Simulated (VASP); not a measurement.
# B15As16 (a cell with a defect) in VASP: a series of runs

B15As16 (a cell with a defect) is run at these levels: PBE; tasks: single point.

Everything below comes from runs of VASP 6.6.1. Logs are shortened: lines on timing, memory, paths and dates and some standing lists are left out, and cuts for length are marked.

## Step 1: The cell of the first run

The cell holds a defect, 31 atoms: a = 8.330 Å, b = 8.330 Å, c = 8.330 Å, α = 109.47°, β = 109.47°, γ = 109.47°.

## Step 2: Single point, PBE

Input file INCAR:

```
SYSTEM = B15As16
PREC = Accurate
ENCUT = 420
EDIFF = 1E-6
ISMEAR = 0
SIGMA = 0.01
LREAL = Auto
LASPH = .TRUE.
NELM = 120
ALGO = Normal
ISIF = 2
LWAVE = .FALSE.
LCHARG = .FALSE.
GGA = PE
NELECT = 128.0
NBANDS = 84
GGA_COMPAT = .FALSE.
```

Input file KPOINTS:

```
Automatic mesh
0
Gamma
  1 1 1
  0.25 0.25 0.25
```

Input file POSCAR:

```
B15As16
1.0
   -4.8093418000      4.8093418000     -4.8093418000
    4.8093418000      4.8093418000      4.8093418000
    4.8093418000     -4.8093418000     -4.8093418000
B As
15 16
Direct
   -0.0011267136      0.0008352282      0.7501266281
   -0.0017384331      0.2469379435      0.4961891811
   -0.0010729666      0.5009322720      0.2501347910
   -0.0003445641      0.7476775585     -0.0030577047
    0.2449790239      0.0002107634      0.4962292843
    0.2449566759      0.2469556210      0.2493299770
    0.2521928576      0.5009408938      0.0041029494
    0.2522252322      0.7548368790      0.7501472802
    0.4989566243      0.0009512749      0.2501661809
    0.4989204576      0.2540703673      0.0040906366
    0.4989131823      0.7548804987      0.5032981341
    0.7457552942      0.0016815704     -0.0030293729
    0.7529134744      0.2541418864      0.7501493665
    0.7529294911      0.5009000684      0.5033692149
    0.7457342937      0.7477100370      0.2508830321
   -0.0021547197     -0.0002002174     -0.0012324545
    0.0000650077      0.2506106291      0.7501423217
    0.0000736989      0.5008983015      0.4998679982
   -0.0021374471      0.7495509951      0.2490674450
    0.2486174564      0.0019767296      0.7501423485
    0.2567394736      0.2587007393      0.5079070003
    0.2486263633      0.5009161922      0.2512344275
    0.2503366491      0.7512286639      0.0004447726
    0.4989339593      0.0020512565      0.4998656658
    0.4989509113      0.2506452023      0.2512758227
    0.4989621901      0.5008938365     -0.0075908715
    0.4989686111      0.7431493223      0.7501713672
    0.7475461744     -0.0001944816      0.2490353210
    0.7492403255      0.2523068562      0.0004233414
    0.7410821071      0.5009469122      0.7501540018
    0.7492044710      0.7511484167      0.5015021263
```

Potentials or basis: VASP PAW PBE potentials, release 64 (B, As).

Run with:

```sh
$ cat potpaw_PBE.64/B/POTCAR potpaw_PBE.64/As/POTCAR > POTCAR
$ mpirun -np 1 vasp_std > vasp.out
```

OUTCAR:

```text
SYSTEM = B15As16
   PREC = Accurate
   ENCUT = 420
   EDIFF = 1E-6
   ISMEAR = 0
   LREAL = Auto
   LASPH = .TRUE.
   NELM = 120
   ISIF = 2
   GGA = PE
   NELECT = 128.0

 ion  position               nearest neighbor table
   1  0.999  0.001  0.750-  31 2.08  16 2.08  20 2.08  17 2.08
   2  0.998  0.247  0.496-  28 2.07  21 2.09  17 2.10  18 2.10
   3  0.999  0.501  0.250-  19 2.08  22 2.08  29 2.08  18 2.08
   4  1.000  0.748  0.997-  23 2.07  30 2.09  19 2.10  16 2.10
   5  0.245  0.000  0.496-  19 2.07  21 2.09  20 2.10  24 2.10
   6  0.245  0.247  0.249-  16 2.07  21 2.09  22 2.10  25 2.10
[... 12 lines left out ...]
  19  0.998  0.750  0.249-   5 2.07   3 2.08   4 2.10  15 2.10
  20  0.249  0.002  0.750-   8 2.07   1 2.08   5 2.10  10 2.10
  21  0.257  0.259  0.508-   2 2.09   5 2.09   6 2.09
  22  0.249  0.501  0.251-   7 2.07   3 2.08   6 2.10  11 2.10
  23  0.250  0.751  0.000-   4 2.07   9 2.08   7 2.10   8 2.10
  24  0.499  0.002  0.500-  11 2.07   9 2.08  13 2.10   5 2.10
  25  0.499  0.251  0.251-  10 2.07   9 2.08  14 2.10   6 2.10
  26  0.499  0.501  0.992-   7 2.09  15 2.09  10 2.09
  27  0.499  0.743  0.750-   8 2.09  12 2.09  11 2.09
  28  0.748  1.000  0.249-   2 2.07   9 2.08  12 2.10  15 2.10
  29  0.749  0.252  0.000-  12 2.07   3 2.08  13 2.10  10 2.10
  30  0.741  0.501  0.750-   4 2.09  14 2.09  13 2.09
  31  0.749  0.751  0.502-  15 2.07   1 2.08  14 2.10  11 2.10

  LATTYP: Found a body centered cubic cell.
 ALAT       =     9.6186836000

  Lattice vectors:

 A1 = (  -4.8093418000,   4.8093418000,  -4.8093418000)
 A2 = (   4.8093418000,   4.8093418000,   4.8093418000)
 A3 = (   4.8093418000,  -4.8093418000,  -4.8093418000)

Analysis of symmetry for initial positions (statically):
=====================================================================
 Subroutine PRICEL returns:
 Original cell was already a primitive cell.

 Routine SETGRP: Setting up the symmetry group for a
 body centered cubic supercell.

 Subroutine GETGRP returns: Found  1 space group operations
 (whereof  1 operations were pure point group operations)
 out of a pool of 48 trial point group operations.

The static configuration has the point symmetry C_1 .

Analysis of symmetry for dynamics (positions and initial velocities):
=====================================================================
 Subroutine PRICEL returns:
 Original cell was already a primitive cell.

 Routine SETGRP: Setting up the symmetry group for a
 body centered cubic supercell.

 Subroutine GETGRP returns: Found  1 space group operations
 (whereof  1 operations were pure point group operations)
[... 144 lines left out ...]
   POTIM  = 0.5000    time-step for ionic-motion
   TEBEG  =    0.0;   TEEND  =   0.0 temperature during run
   PSTRESS=    0.0 pullay stress
   NELECT =     128.0000    total number of electrons
   NUPDOWN=      -1.0000    fix difference up-down
   EMIN   =  10.00;   EMAX   =-10.00  energy-range for DOS
   EFERMI =   0.00;   METHOD = LEGACY
   ISMEAR =     0;   SIGMA  =   0.01  broadening in eV -4-tet -1-fermi 0-gaus
   EFERMI_NEDOS =   21; number of points for ismear=-14 and -15
   IALGO  =     38    algorithm
   IMIX   =      4    mixing-type and parameters
     AMIX     =   0.40;   BMIX     =  1.00
     AMIX_MAG =   1.60;   BMIX_MAG =  1.00
  volume/ion in A,a.u.               =      14.35        96.86
  Fermi-wavevector in a.u.,A,eV,Ry     =   1.080702  2.042230 15.890465  1.167916
  Thomas-Fermi vector in A             =   2.216699
   LORBIT       =      0    0 simple, 1 ext, 2 COOP (PROOUT), +10 PAW based schemes
   GGA     = PE    functional components
   LHFCALC =     F    Hartree Fock is set to
   AEXX    =    0.0000 exact exchange contribution
   IVDW    =     0    specifies the selected vdW correction
   LEPSILON=     F    determine dielectric tensor
   LRPA    =     F    only Hartree local field effects (RPA)
 non-spin polarized calculation
 Gauss-broadening in eV      SIGMA  =   0.01
  energy-cutoff  :      420.00
  volume of cell :      444.96
 maximum number of plane-waves:      8676
 NGX is ok and might be reduce to    56
   NGX = 27   NGY = 27   NGZ = 27

 number of electron     127.9999998 magnetization

 Free energy of the ion-electron system (eV)
  ---------------------------------------------------
  ext. energy  EPLUGINS =         0.00000000
  ---------------------------------------------------
  free energy    TOTEN  =      -153.21582601 eV

  energy without entropy =     -153.21582601  energy(sigma->0) =     -153.21582601

 E-fermi :   6.1242     XC(G=0): -10.4985

 val. band max:        6.0308465702   @ k =   0.2500   0.2500   0.2500
 cond. band min:       7.8934636112   @ k =   0.2500   0.2500   0.2500
 fundamental gap:      1.8626170410
 Fermi energy:         6.1242171472

 k-point     1 :       0.2500    0.2500    0.2500
  band No.  band energies     occupation
      1      -8.6223      2.00000
      2      -8.6220      2.00000
      3      -8.6216      2.00000
      4      -8.0956      2.00000
      5      -6.4750      2.00000
      6      -6.4748      2.00000
[... 68 lines left out ...]
     75       8.2467      0.00000
     76       8.4664      0.00000
 [bands above 76 left out]

------------------------ aborting loop because EDIFF is reached ----------------------------------------

  FORCE on cell =-STRESS in cart. coord.  units (eV):
  Direction    XX          YY          ZZ          XY          YZ          ZX
  --------------------------------------------------------------------------------------
  -------------------------------------------------------------------------------------
  Total       33.2297169     33.2252966     33.2216655      0.0104504      0.0141795      0.0097847
  in kB      119.6520937    119.6361771    119.6231023      0.0376292      0.0510571      0.0352323
  external PRESSURE =     119.6371244 kB  Pullay stress =       0.0000000 kB

 VOLUME and BASIS-vectors are now :
 -----------------------------------------------------------------------------
  energy-cutoff  :      420.00
  volume of cell :      444.96
      direct lattice vectors                 reciprocal lattice vectors
    -4.809341800  4.809341800 -4.809341800     0.000000000  0.103964330 -0.103964330
     4.809341800  4.809341800  4.809341800     0.103964330  0.103964330  0.000000000
     4.809341800 -4.809341800 -4.809341800     0.103964330  0.000000000 -0.103964330

 POSITION                                       TOTAL-FORCE (eV/Angst)
 -----------------------------------------------------------------------------------
     -1.19229      1.20032     -8.40752        -0.001195      0.004004     -0.002153
     -1.22703      3.60225     -5.99972         0.007678     -0.006276      0.005229
     -1.19204      6.01035     -3.59801        -0.002042     -0.001991     -0.003936
      3.58279      3.60889     -6.00648         0.005426      0.005245     -0.003830
      1.20936     -1.20733     -3.56371        -0.007597     -0.002718     -0.008647
      1.20873      1.16666     -1.18950        -0.000631      0.004504     -0.004623
[... 23 lines left out ...]
      2.45285      2.36560     -4.76264         0.020589     -0.038472      0.023651
      2.42124      4.80381     -2.40255         0.007217     -0.004373      0.001040
 -----------------------------------------------------------------------------------
    total drift:                                0.047633      0.022515      0.039193

  FREE ENERGIE OF THE ION-ELECTRON SYSTEM (eV)
  ---------------------------------------------------
  free  energy   TOTEN  =      -153.2158260080 eV

  energy  without entropy=     -153.2158260080  energy(sigma->0) =     -153.21582601
```

OSZICAR:

```text
N       E                     dE             d eps       ncg     rms          rms(c)
DAV:   1     0.440369678365E+03    0.44037E+03   -0.47597E+04   168   0.112E+03
DAV:   2    -0.122573221906E+03   -0.56294E+03   -0.53220E+03   204   0.200E+02
DAV:   3    -0.163191616809E+03   -0.40618E+02   -0.39889E+02   208   0.522E+01
DAV:   4    -0.163934688150E+03   -0.74307E+00   -0.73636E+00   200   0.713E+00
DAV:   5    -0.163957455450E+03   -0.22767E-01   -0.22746E-01   208   0.107E+00    0.196E+01
DAV:   6    -0.154186221223E+03    0.97712E+01   -0.23688E+01   192   0.111E+01    0.972E+00
DAV:   7    -0.153313453134E+03    0.87277E+00   -0.33966E+00   216   0.436E+00    0.377E+00
DAV:   8    -0.153205109430E+03    0.10834E+00   -0.37257E-01   208   0.164E+00    0.818E-01
DAV:   9    -0.153212417224E+03   -0.73078E-02   -0.26886E-02   200   0.469E-01    0.266E-01
DAV:  10    -0.153215298135E+03   -0.28809E-02   -0.54014E-03   208   0.189E-01    0.878E-02
DAV:  11    -0.153215759822E+03   -0.46169E-03   -0.81260E-04   208   0.826E-02    0.303E-02
DAV:  12    -0.153215811646E+03   -0.51824E-04   -0.74183E-05   208   0.268E-02    0.158E-02
DAV:  13    -0.153215825242E+03   -0.13596E-04   -0.22162E-05   192   0.152E-02    0.352E-03
DAV:  14    -0.153215826008E+03   -0.76601E-06   -0.10955E-06   128   0.314E-03
   1 F= -.15321583E+03 E0= -.15321583E+03  d E =-.130382E-39
```

stdout:

```text
POSCAR found type information on POSCAR B As
 POSCAR found :  2 types and      31 ions
 scaLAPACK will be used
 LDA part: xc-table for (Slater+PW92), standard interpolation
 POSCAR, INCAR and KPOINTS ok, starting setup
 FFT: planning ... GRIDC
 FFT: planning ... GRID_SOFT
 FFT: planning ... GRID
 WAVECAR not read
 entering main loop
 the old and the new charge density differ
 old charge density:   125.00000 new  128.00000
    0.196E+01
```

Wall time 52 s (1 thread of Intel Xeon 6975P-C (Granite Rapids), shared host); peak memory 0.39 GiB.

What came out:

```
Free energy   : -153.2158 eV
Largest force : 0.053 eV/Å
```

Forces in eV/Å, atoms in the order of the input:
```
B   -0.001  0.004 -0.002
B    0.008 -0.006  0.005
B   -0.002 -0.002 -0.004
B    0.005  0.005 -0.004
B   -0.008 -0.003 -0.009
B   -0.001  0.005 -0.005
B    0.002 -0.007  0.005
B    0.008 -0.009  0.007
B   -0.002 -0.003 -0.001
B   -0.006 -0.001 -0.004
B   -0.006 -0.002 -0.005
B   -0.001  0.002 -0.006
B   -0.003 -0.006 -0.002
B   -0.001  0.000  0.007
B    0.000  0.005 -0.005
As  -0.001 -0.009  0.009
As   0.013  0.017  0.006
As   0.003  0.011  0.001
As   0.000 -0.006  0.013
As  -0.004  0.008 -0.006
As   0.031  0.030 -0.025
As   0.000  0.002 -0.006
As  -0.001  0.006  0.001
As   0.002  0.002 -0.006
As   0.007 -0.001  0.002
As  -0.028  0.030  0.033
As  -0.034 -0.029 -0.030
As  -0.006  0.000  0.001
As  -0.001  0.001  0.003
As   0.021 -0.038  0.024
As   0.007 -0.004  0.001
```

Levels at points of the mesh, in eV from the Fermi level:
```
           k point  band 61  band 62  band 63  band 64  band 65  band 66  band 67  band 68
(0.25, 0.25, 0.25)    -1.54    -0.09    -0.09    -0.09     1.77     1.77     1.77     1.94
```

Caveat: the k points lie up to 0.92 Å⁻¹ apart; the cell carries a net charge on a neutralising background, which shifts energy and pressure; the cell is charged against a uniform background, so pressure and absolute levels hang on convention.

## Step 3: Single point, PBE

Input file INCAR:

```
PREC = Accurate ; ENCUT = 420
EDIFF = 1E-6 ; ISMEAR = 0
SIGMA = 0.01 ; LREAL = Auto
LASPH = True ; NELM = 120
ALGO = Normal ; ISIF = 2
LWAVE = False ; LCHARG = False
GGA = PE ; NELECT = 126.0
NBANDS = 84 ; GGA_COMPAT = False
```

KPOINTS is that of step 2.

Input file POSCAR:

```
B15As16
1.0
   -4.8093418000      4.8093418000     -4.8093418000
    4.8093418000      4.8093418000      4.8093418000
    4.8093418000     -4.8093418000     -4.8093418000
B As
15 16
Direct
    0.0009534764      0.0005988082      0.7494004840
    0.0049963323      0.2521898870      0.4998053378
    0.0009529542      0.5005782348      0.2493086635
   -0.0032059602      0.7470706950     -0.0030248159
    0.2526293864      0.0047597685      0.4999015860
    0.2453423903      0.2449299675      0.2416602126
    0.2544080845      0.5017073162     -0.0015246960
    0.2488987536      0.7563252166      0.7492771268
    0.5008923924      0.0005178862      0.2493763685
    0.5021786921      0.2540446993     -0.0012963028
    0.4996974229      0.7488375450      0.5016981768
    0.7473467017     -0.0036765313     -0.0030831663
    0.7565844281      0.2485246151      0.7492958645
    0.7491038679      0.4994154481      0.5017207152
    0.7528127465      0.7524599181      0.2570356410
   -0.0031262631     -0.0034723124     -0.0053124889
    0.0050227943      0.2499002733      0.7492722214
    0.0004633519      0.5010888980      0.5002473638
    0.0013458881      0.7519151297      0.2503000258
    0.2503123793      0.0047225342      0.7493425542
    0.2574408238      0.2570886677      0.4962857646
    0.2512566530      0.4999450621      0.2482324340
    0.2495373716      0.7502216530     -0.0016610094
    0.5014512630      0.0000682187      0.5002728405
    0.5003717531      0.2508685527      0.2482462368
    0.5106096957      0.5100702799      0.0026347037
    0.4912474124      0.7440681885      0.7492680741
    0.7522673629      0.0009779533      0.2503236326
    0.7506240621      0.2490955328     -0.0016097152
    0.7445476228      0.4909753181      0.7493761831
    0.7515245460      0.7512593388      0.5041260428
```

Potentials or basis: VASP PAW PBE potentials, release 64 (B, As).

Run with:

```sh
$ cat potpaw_PBE.64/B/POTCAR potpaw_PBE.64/As/POTCAR > POTCAR
$ mpirun -np 1 vasp_std > vasp.out
```

Run time: 65 s. Hardware: 1 thread of Intel Xeon 6975P-C (Granite Rapids), shared host; peak memory 0.39 GiB.

Results (log left out):

```yaml
Free_energy: -165.2763 eV
Largest_force: 0.048 eV/Å
```

Forces on the atoms (eV/Å):
```
B    0.000 -0.001  0.002
B    0.006  0.000 -0.003
B   -0.001 -0.007  0.000
B   -0.004  0.000  0.001
B   -0.004 -0.006 -0.003
B   -0.002 -0.007  0.005
B    0.006 -0.010 -0.017
B    0.003 -0.006  0.001
B   -0.003  0.004  0.003
B    0.004 -0.006  0.001
B   -0.004 -0.002 -0.003
B    0.001  0.002  0.001
B   -0.005 -0.001 -0.009
B   -0.003  0.003 -0.003
B    0.006  0.013 -0.008
As   0.001 -0.004 -0.006
As   0.009 -0.009  0.011
As   0.013  0.013  0.010
As   0.012  0.005 -0.002
As  -0.008 -0.008  0.000
As   0.017  0.030 -0.015
As  -0.003  0.009  0.002
As  -0.001  0.003  0.009
As  -0.005  0.010 -0.005
As   0.005 -0.002  0.000
As  -0.019  0.028  0.035
As  -0.023 -0.019 -0.028
As  -0.006 -0.002 -0.004
As  -0.007 -0.002  0.003
As   0.024 -0.022  0.023
As  -0.009 -0.006  0.000
```

Levels at points of the mesh, in eV from the Fermi level:
| k point | band 60 | band 61 | band 62 | band 63 | band 64 | band 65 | band 66 | band 67 |
| --- | --- | --- | --- | --- | --- | --- | --- | --- |
| (0.25, 0.25, 0.25) | -1.28 | -1.26 | -0.05 | -0.05 | 0.13 | 2.13 | 2.15 | 2.15 |

Caveat: the k points lie up to 0.92 Å⁻¹ apart; the cell carries a net charge on a neutralising background, which shifts energy and pressure; the cell is charged against a uniform background, so pressure and absolute levels hang on convention.
